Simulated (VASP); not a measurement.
# Li2H2Pd in VASP: a series of runs

Runs on Li2H2Pd. Level: PBEsol. Tasks: single point.

All numbers are computed with VASP 6.6.1; they aren't measurements. Logs are shortened: lines on timing, memory, paths and dates and some standing lists are left out, and cuts for length are marked.

## (1) The cell of the first run

The structure is tetragonal, space group I4/mmm (No. 139). Conventional cell: a = 3.079 Å, b = 3.079 Å, c = 10.238 Å, α = 90.00°, β = 90.00°, γ = 90.00°. Li (site symmetry 4mm) has 5 H at 1.96 to 2.19 Å and 4 Pd at 2.64 Å within 2.7 Å. Within 2.2 Å of H (site symmetry 4mm) lie 1 Pd at 1.67 Å and 5 Li at 1.96 to 2.19 Å. Within 2.2 Å of Pd (site symmetry 4/mmm) lie 2 H at 1.67 Å.

## (2) Single point, PBEsol

File INCAR:

```
SYSTEM = Li2H2Pd
  ALGO = Normal
  EDIFF = 1E-6
  ENCUT = 520
  GGA = PS
  ISIF = 2
  ISMEAR = -1
  LASPH = .TRUE.
  LCHARG = .FALSE.
  LREAL = .FALSE.
  LWAVE = .FALSE.
  NBANDS = 17
  NELM = 100
  PREC = Accurate
  SIGMA = 0.05
```

File KPOINTS:

```
k-points
0
G
  12 12 12
  0 0 0
```

File POSCAR:

```
Li2H2Pd
1.0
   -1.5394300000      1.5394300000      5.1187730000
    1.5394300000     -1.5394300000      5.1187730000
    1.5394300000      1.5394300000     -5.1187730000
Li H Pd
2 2 1
Direct
    0.6451710000      0.6451710000      0.0000000000
    0.3548290000      0.3548290000      0.0000000000
    0.8366610000      0.8366610000      0.0000000000
    0.1633390000      0.1633390000      0.0000000000
    0.0000000000      0.0000000000      0.0000000000
```

Potentials or basis: VASP PAW PBE potentials, release 64 (Li_sv, H, Pd).

Run with:

```console
$ cat potpaw_PBE.64/Li_sv/POTCAR potpaw_PBE.64/H/POTCAR potpaw_PBE.64/Pd/POTCAR > POTCAR
$ mpirun -np 1 vasp_std > vasp.out
```

OUTCAR:

```text
SYSTEM = Li2H2Pd
   EDIFF = 1E-6
   ENCUT = 520
   GGA = PS
   ISIF = 2
   ISMEAR = -1
   LASPH = .TRUE.
   LREAL = .FALSE.
   NELM = 100
   PREC = Accurate

 ion  position               nearest neighbor table
   1  0.645  0.645  0.000-   5 2.64   5 2.64   5 2.64   5 2.64
   2  0.355  0.355  0.000-   5 2.64   5 2.64   5 2.64   5 2.64
   3  0.837  0.837  0.000-   5 1.67
   4  0.163  0.163  0.000-   5 1.67
   5  0.000  0.000  0.000-   3 1.67   4 1.67   1 2.64   2 2.64   1 2.64   1 2.64   1 2.64   2 2.64
                             2 2.64   2 2.64

  LATTYP: Found a body centered tetragonal cell.
 ALAT       =     3.0788600000
 C/A-ratio  =     3.3251092937

  Lattice vectors:

 A1 = (  -1.5394300000,   1.5394300000,   5.1187730000)
 A2 = (   1.5394300000,  -1.5394300000,   5.1187730000)
 A3 = (   1.5394300000,   1.5394300000,  -5.1187730000)

Analysis of symmetry for initial positions (statically):
=====================================================================
 Subroutine PRICEL returns:
 Original cell was already a primitive cell.

 Routine SETGRP: Setting up the symmetry group for a
 body centered tetragonal supercell.

 Subroutine GETGRP returns: Found 16 space group operations
 (whereof 16 operations were pure point group operations)
 out of a pool of 16 trial point group operations.

The static configuration has the point symmetry D_4h.

Analysis of symmetry for dynamics (positions and initial velocities):
=====================================================================
 Subroutine PRICEL returns:
 Original cell was already a primitive cell.

 Routine SETGRP: Setting up the symmetry group for a
 body centered tetragonal supercell.

 Subroutine GETGRP returns: Found 16 space group operations
 (whereof 16 operations were pure point group operations)
 out of a pool of 16 trial point group operations.

The dynamic configuration has the point symmetry D_4h.

 Subroutine INISYM returns: Found 16 space group operations
 (whereof 16 operations are pure point group operations),
 and found     1 'primitive' translations

----------------------------------------------------------------------------------------

                                     Primitive cell

  volume of cell :      48.5228

  direct lattice vectors                    reciprocal lattice vectors
    -1.539430000  1.539430000  5.118773000     0.000000000  0.324795541  0.097679659
     1.539430000 -1.539430000  5.118773000     0.324795541  0.000000000  0.097679659
[... 94 lines left out ...]
   NSW    =      0    number of steps for IOM
   IBRION =     -1    ionic relax: 0-MD 1-quasi-New 2-CG
   NFREE  =      0    steps in history (QN), initial steepest desc. (CG)
   ISIF   =      2    stress and relaxation
   ISYM   =      2    0-nonsym 1-usesym 2-fastsym
   POTIM  = 0.5000    time-step for ionic-motion
   TEBEG  =    0.0;   TEEND  =   0.0 temperature during run
   PSTRESS=    0.0 pullay stress
   NELECT =      18.0000    total number of electrons
   NUPDOWN=      -1.0000    fix difference up-down
   EMIN   =  10.00;   EMAX   =-10.00  energy-range for DOS
   EFERMI =   0.00;   METHOD = LEGACY
   ISMEAR =    -1;   SIGMA  =   0.05  broadening in eV -4-tet -1-fermi 0-gaus
   EFERMI_NEDOS =   21; number of points for ismear=-14 and -15
   IALGO  =     38    algorithm
   IMIX   =      4    mixing-type and parameters
     AMIX     =   0.40;   BMIX     =  1.00
     AMIX_MAG =   1.60;   BMIX_MAG =  1.00
  volume/ion in A,a.u.               =       9.70        65.49
  Fermi-wavevector in a.u.,A,eV,Ry     =   1.176297  2.222879 18.826044  1.383675
  Thomas-Fermi vector in A             =   2.312663
   LORBIT       =      0    0 simple, 1 ext, 2 COOP (PROOUT), +10 PAW based schemes
   GGA     = PS    functional components
   LHFCALC =     F    Hartree Fock is set to
   AEXX    =    0.0000 exact exchange contribution
   IVDW    =     0    specifies the selected vdW correction
   LEPSILON=     F    determine dielectric tensor
   LRPA    =     F    only Hartree local field effects (RPA)
 non-spin polarized calculation
  energy-cutoff  :      520.00
  volume of cell :       48.52
 maximum number of plane-waves:      1326
 NGX is ok and might be reduce to    42
   NGX = 21   NGY = 21   NGZ = 21

 number of electron      18.0000006 magnetization

 Free energy of the ion-electron system (eV)
  ---------------------------------------------------
  ext. energy  EPLUGINS =         0.00000000
  ---------------------------------------------------
  free energy    TOTEN  =       -18.68837905 eV

  energy without entropy =      -18.68454002  energy(sigma->0) =      -18.68645954

 E-fermi :   4.2130     XC(G=0):  -9.9307

 val. band max:        4.2024295965   @ k =   0.5000   0.5000   0.0833
 cond. band min:       4.2178180223   @ k =  -0.2500   0.3333   0.1667
 fundamental gap:      0.0153884258
 Fermi energy:         4.2129612853

 k-point     1 :       0.0000    0.0000    0.0000
  band No.  band energies     occupation
      1     -41.0464      2.00000
      2     -41.0263      2.00000
      3      -3.8744      2.00000
      4      -0.5080      2.00000
      5       0.5418      2.00000
      6       0.6254      2.00000
[... 457 lines left out ...]
      4       0.1674      2.00000
      5       0.6330      2.00000
      6       0.9420      2.00000
[... 9 lines left out ...]
     16      15.9090      0.00000
     17      16.2305      0.00000

 [... further k-points ...]

------------------------ aborting loop because EDIFF is reached ----------------------------------------

  FORCE on cell =-STRESS in cart. coord.  units (eV):
  Direction    XX          YY          ZZ          XY          YZ          ZX
  --------------------------------------------------------------------------------------
  -------------------------------------------------------------------------------------
  Total       -0.2677193     -0.2677193     -0.1631180      0.0000000      0.0000000      0.0000000
  in kB       -8.8398426     -8.8398426     -5.3860037      0.0000000      0.0000000      0.0000000
  external PRESSURE =      -7.6885630 kB  Pullay stress =       0.0000000 kB

 VOLUME and BASIS-vectors are now :
 -----------------------------------------------------------------------------
  energy-cutoff  :      520.00
  volume of cell :       48.52
      direct lattice vectors                 reciprocal lattice vectors
    -1.539430000  1.539430000  5.118773000     0.000000000  0.324795541  0.097679659
     1.539430000 -1.539430000  5.118773000     0.324795541  0.000000000  0.097679659
     1.539430000  1.539430000 -5.118773000     0.324795541  0.324795541  0.000000000

 POSITION                                       TOTAL-FORCE (eV/Angst)
 -----------------------------------------------------------------------------------
      0.00000      0.00000      6.60497         0.000000      0.000000      0.022861
      0.00000      0.00000      3.63258         0.000000      0.000000     -0.022861
      0.00000      0.00000      8.56536        -0.000000     -0.000000      0.031232
      0.00000      0.00000      1.67219        -0.000000     -0.000000     -0.031232
      0.00000      0.00000      0.00000        -0.000000     -0.000000      0.000000
 -----------------------------------------------------------------------------------
    total drift:                               -0.000000     -0.000000      0.000000

  FREE ENERGIE OF THE ION-ELECTRON SYSTEM (eV)
  ---------------------------------------------------
  free  energy   TOTEN  =       -18.6883790543 eV

  energy  without entropy=      -18.6845400230  energy(sigma->0) =      -18.68645954
```

OSZICAR:

```text
N       E                     dE             d eps       ncg     rms          rms(c)
DAV:   1     0.827043105450E+02    0.82704E+02   -0.80041E+03  5542   0.107E+03
DAV:   2    -0.114813744780E+02   -0.94186E+02   -0.87328E+02  6467   0.242E+02
DAV:   3    -0.194993690756E+02   -0.80180E+01   -0.79224E+01 10460   0.476E+01
DAV:   4    -0.196163661716E+02   -0.11700E+00   -0.11690E+00  6580   0.814E+00
DAV:   5    -0.196183237155E+02   -0.19575E-02   -0.19573E-02  8026   0.863E-01    0.901E+00
DAV:   6    -0.189899088171E+02    0.62841E+00   -0.44623E+00  5870   0.154E+01    0.358E+00
DAV:   7    -0.187380162610E+02    0.25189E+00   -0.69848E-01  6103   0.737E+00    0.185E+00
DAV:   8    -0.186891704332E+02    0.48846E-01   -0.55574E-02  7433   0.141E+00    0.440E-01
DAV:   9    -0.186881270309E+02    0.10434E-02   -0.16972E-02  6981   0.980E-01    0.136E-01
DAV:  10    -0.186883511387E+02   -0.22411E-03   -0.96741E-04  7347   0.269E-01    0.442E-02
DAV:  11    -0.186883762162E+02   -0.25078E-04   -0.66771E-05  6953   0.652E-02    0.153E-02
DAV:  12    -0.186883792090E+02   -0.29928E-05   -0.84883E-06  6898   0.210E-02    0.308E-03
DAV:  13    -0.186883790543E+02    0.15478E-06   -0.36928E-07  4637   0.535E-03
   1 F= -.18688379E+02 E0= -.18686460E+02  d E =-.383903E-02
```

stdout:

```text
POSCAR found type information on POSCAR LiH Pd
 POSCAR found :  3 types and       5 ions
 scaLAPACK will be used
 -----------------------------------------------------------------------------
|                                                                             |
|                                                                             |
|     You enforced a specific xc type in the INCAR file but a different       |
|     I HOPE YOU KNOW WHAT YOU ARE DOING!                                     |
|                                                                             |
 -----------------------------------------------------------------------------

 LDA part: xc-table for (Slater+PW92), standard interpolation
 POSCAR, INCAR and KPOINTS ok, starting setup
 FFT: planning ... GRIDC
 FFT: planning ... GRID_SOFT
 FFT: planning ... GRID
 WAVECAR not read
 entering main loop
```

Run time: 5.2 min. Hardware: 1 thread of Intel Xeon 8259CL, shared host; peak memory 0.36 GiB.

Results:

```
Free energy            : -18.6884 eV
Largest force          : 0.031 eV/Å
Band gap on the k mesh : zero (bands 9 and 10 overlap by 1.21 eV)
```

Forces on the atoms (eV/Å):
```
Li   0.000  0.000  0.023
Li   0.000  0.000 -0.023
H    0.000  0.000  0.031
H    0.000  0.000 -0.031
Pd   0.000  0.000  0.000
```

Caveat: the cutoff is under 1.25 times the usual one of these potentials, so pressure, stress and relaxed cells hold a basis-set (Pulay) error; the PAW data sets were made with another functional, which shifts forces and pressure a little.

## (3) Single point, PBEsol

File INCAR:

```
PREC     = Accurate       # precision mode
ENCUT    = 520            # plane-wave cutoff, eV
EDIFF    = 1E-6           # SCF threshold, eV
ISMEAR   = -1             # smearing method
SIGMA    = 0.05           # smearing width, eV
LREAL    = F              # projectors in reciprocal space
LASPH    = T              # aspherical terms in the spheres
NELM     = 80             # most SCF steps
ALGO     = Normal         # electronic algorithm
ISIF     = 2              # what is computed and relaxed
LWAVE    = F              # write WAVECAR
LCHARG   = T              # write CHGCAR
GGA      = PS             # functional
LELF     = T              # ELF
LVHAR    = T            
NBANDS   = 17             # bands
```

File KPOINTS:

```
Automatic mesh
0
Gamma
  12 12 12
```

Changes to POSCAR since step 2:

```diff
@@ -11,3 +11,3 @@
     0.8366610000      0.8366610000      0.0000000000
-    0.1633390000      0.1633390000      0.0000000000
+    0.1633390000      0.1568430892     -0.0064959108
     0.0000000000      0.0000000000      0.0000000000
```

Potentials or basis: VASP PAW PBE potentials, release 64 (Li_sv, H, Pd).

Run with:

```console
$ cat potpaw_PBE.64/Li_sv/POTCAR potpaw_PBE.64/H/POTCAR potpaw_PBE.64/Pd/POTCAR > POTCAR
$ mpirun -np 1 vasp_std > vasp.out
```

OUTCAR:

```text
PREC = Accurate
   ENCUT = 520
   EDIFF = 1E-6
   ISMEAR = -1
   LREAL = F
   LASPH = T
   NELM = 80
   ISIF = 2
   GGA = PS

 ion  position               nearest neighbor table
   1  0.645  0.645  0.000-   5 2.64   5 2.64   5 2.64   5 2.64
   2  0.355  0.355  0.000-   5 2.64   5 2.64   5 2.64   5 2.64
   3  0.837  0.837  0.000-   5 1.67
   4  0.163  0.157  0.994-   5 1.67
   5  0.000  0.000  0.000-   3 1.67   4 1.67   1 2.64   2 2.64   1 2.64   1 2.64   1 2.64   2 2.64
                             2 2.64   2 2.64

  LATTYP: Found a body centered tetragonal cell.
 ALAT       =     3.0788600000
 C/A-ratio  =     3.3251092937

  Lattice vectors:

 A1 = (  -1.5394300000,   1.5394300000,   5.1187730000)
 A2 = (   1.5394300000,  -1.5394300000,   5.1187730000)
 A3 = (   1.5394300000,   1.5394300000,  -5.1187730000)

Analysis of symmetry for initial positions (statically):
=====================================================================
 Subroutine PRICEL returns:
 Original cell was already a primitive cell.

 Routine SETGRP: Setting up the symmetry group for a
 body centered tetragonal supercell.

 Subroutine GETGRP returns: Found  2 space group operations
 (whereof  2 operations were pure point group operations)
 out of a pool of 16 trial point group operations.

The static configuration has the point symmetry C_1h.

Analysis of symmetry for dynamics (positions and initial velocities):
=====================================================================
 Subroutine PRICEL returns:
 Original cell was already a primitive cell.

 Routine SETGRP: Setting up the symmetry group for a
 body centered tetragonal supercell.

 Subroutine GETGRP returns: Found  2 space group operations
[... 126 lines left out ...]
   IALGO  =     38    algorithm
   IMIX   =      4    mixing-type and parameters
     AMIX     =   0.40;   BMIX     =  1.00
     AMIX_MAG =   1.60;   BMIX_MAG =  1.00
  volume/ion in A,a.u.               =       9.70        65.49
  Fermi-wavevector in a.u.,A,eV,Ry     =   1.176297  2.222879 18.826044  1.383675
  Thomas-Fermi vector in A             =   2.312663
   LORBIT       =      0    0 simple, 1 ext, 2 COOP (PROOUT), +10 PAW based schemes
   GGA     = PS    functional components
   LHFCALC =     F    Hartree Fock is set to
   AEXX    =    0.0000 exact exchange contribution
   IVDW    =     0    specifies the selected vdW correction
   LEPSILON=     F    determine dielectric tensor
   LRPA    =     F    only Hartree local field effects (RPA)
 non-spin polarized calculation
  energy-cutoff  :      520.00
  volume of cell :       48.52
 maximum number of plane-waves:      1326
 NGX is ok and might be reduce to    42
   NGX = 21   NGY = 21   NGZ = 21

 number of electron      18.0000006 magnetization

 Free energy of the ion-electron system (eV)
  ---------------------------------------------------
  ext. energy  EPLUGINS =         0.00000000
  ---------------------------------------------------
  free energy    TOTEN  =       -18.68817207 eV

  energy without entropy =      -18.68433099  energy(sigma->0) =      -18.68625153

 E-fermi :   4.2128     XC(G=0):  -9.9307

 val. band max:        4.2020430370   @ k =   0.5000   0.5000   0.0833
 cond. band min:       4.2160961141   @ k =  -0.2500   0.3333   0.1667
 fundamental gap:      0.0140530771
 Fermi energy:         4.2128245274

 k-point     1 :       0.0000    0.0000    0.0000
  band No.  band energies     occupation
      1     -41.0464      2.00000
      2     -41.0262      2.00000
      3      -3.8743      2.00000
      4      -0.5080      2.00000
      5       0.5414      2.00000
      6       0.6254      2.00000
[... 457 lines left out ...]
      4      -0.0568      2.00000
      5       0.1467      2.00000
      6       0.8940      2.00000
[... 9 lines left out ...]
     16      16.0969      0.00000
     17      17.3588      0.00000

 [... further k-points ...]

------------------------ aborting loop because EDIFF is reached ----------------------------------------

  FORCE on cell =-STRESS in cart. coord.  units (eV):
  Direction    XX          YY          ZZ          XY          YZ          ZX
  --------------------------------------------------------------------------------------
  -------------------------------------------------------------------------------------
  Total       -0.2676750     -0.2669340     -0.1648415      0.0000000      0.0000000      0.0000670
  in kB       -8.8383787     -8.8139131     -5.4429121      0.0000000      0.0000000      0.0022127
  external PRESSURE =      -7.6984013 kB  Pullay stress =       0.0000000 kB

 VOLUME and BASIS-vectors are now :
 -----------------------------------------------------------------------------
  energy-cutoff  :      520.00
  volume of cell :       48.52
      direct lattice vectors                 reciprocal lattice vectors
    -1.539430000  1.539430000  5.118773000     0.000000000  0.324795541  0.097679659
     1.539430000 -1.539430000  5.118773000     0.324795541  0.000000000  0.097679659
     1.539430000  1.539430000 -5.118773000     0.324795541  0.324795541  0.000000000

 POSITION                                       TOTAL-FORCE (eV/Angst)
 -----------------------------------------------------------------------------------
      0.00000      0.00000      6.60497        -0.004555      0.000000      0.022858
      0.00000      0.00000      3.63258        -0.001417     -0.000000     -0.023066
      0.00000      0.00000      8.56536         0.005771      0.000000      0.031342
      1.51943      1.53943     -3.44658         0.020741      0.000000     -0.032053
      0.00000      0.00000      0.00000        -0.020541      0.000000      0.000919
 -----------------------------------------------------------------------------------
    total drift:                                0.000030     -0.000000      0.000004

  FREE ENERGIE OF THE ION-ELECTRON SYSTEM (eV)
  ---------------------------------------------------
  free  energy   TOTEN  =       -18.6881720702 eV

  energy  without entropy=      -18.6843309860  energy(sigma->0) =      -18.68625153
```

OSZICAR:

```text
N       E                     dE             d eps       ncg     rms          rms(c)
DAV:   1     0.833824906229E+02    0.83382E+02   -0.79869E+03 16184   0.107E+03
DAV:   2    -0.114881645250E+02   -0.94871E+02   -0.88298E+02 19123   0.244E+02
DAV:   3    -0.194960773711E+02   -0.80079E+01   -0.79130E+01 30097   0.477E+01
DAV:   4    -0.196161781137E+02   -0.12010E+00   -0.11998E+00 19295   0.817E+00
DAV:   5    -0.196181735053E+02   -0.19954E-02   -0.19951E-02 23425   0.877E-01    0.901E+00
DAV:   6    -0.189897291335E+02    0.62844E+00   -0.44594E+00 17271   0.154E+01    0.358E+00
DAV:   7    -0.187378093447E+02    0.25192E+00   -0.69813E-01 17905   0.737E+00    0.185E+00
DAV:   8    -0.186889731785E+02    0.48836E-01   -0.55639E-02 21637   0.141E+00    0.440E-01
DAV:   9    -0.186879202827E+02    0.10529E-02   -0.16964E-02 20105   0.980E-01    0.136E-01
DAV:  10    -0.186881442588E+02   -0.22398E-03   -0.96033E-04 21544   0.268E-01    0.441E-02
DAV:  11    -0.186881691034E+02   -0.24845E-04   -0.65793E-05 20226   0.650E-02    0.153E-02
DAV:  12    -0.186881722008E+02   -0.30974E-05   -0.84545E-06 20265   0.209E-02    0.307E-03
DAV:  13    -0.186881720702E+02    0.13059E-06   -0.36395E-07 13065   0.530E-03
   1 F= -.18688172E+02 E0= -.18686252E+02  d E =-.384108E-02
```

Run time: 25 min. Hardware: 1 thread of Intel Xeon 8259CL, shared host; peak memory 0.57 GiB.

What came out:

```yaml
Free_energy: -18.6882 eV
Largest_force: 0.038 eV/Å
Band_gap_on_the_k_mesh: zero (bands 9 and 10 overlap by 1.21 eV)
```

Forces on the atoms (eV/Å):
```
Li  -0.005  0.000  0.023
Li  -0.001  0.000 -0.023
H    0.006  0.000  0.031
H    0.021  0.000 -0.032
Pd  -0.021  0.000  0.001
```

Caveat: the cutoff is under 1.25 times the usual one of these potentials, so pressure, stress and relaxed cells hold a basis-set (Pulay) error; the PAW data sets were made with another functional, which shifts forces and pressure a little.

[end of part 1 of 2]
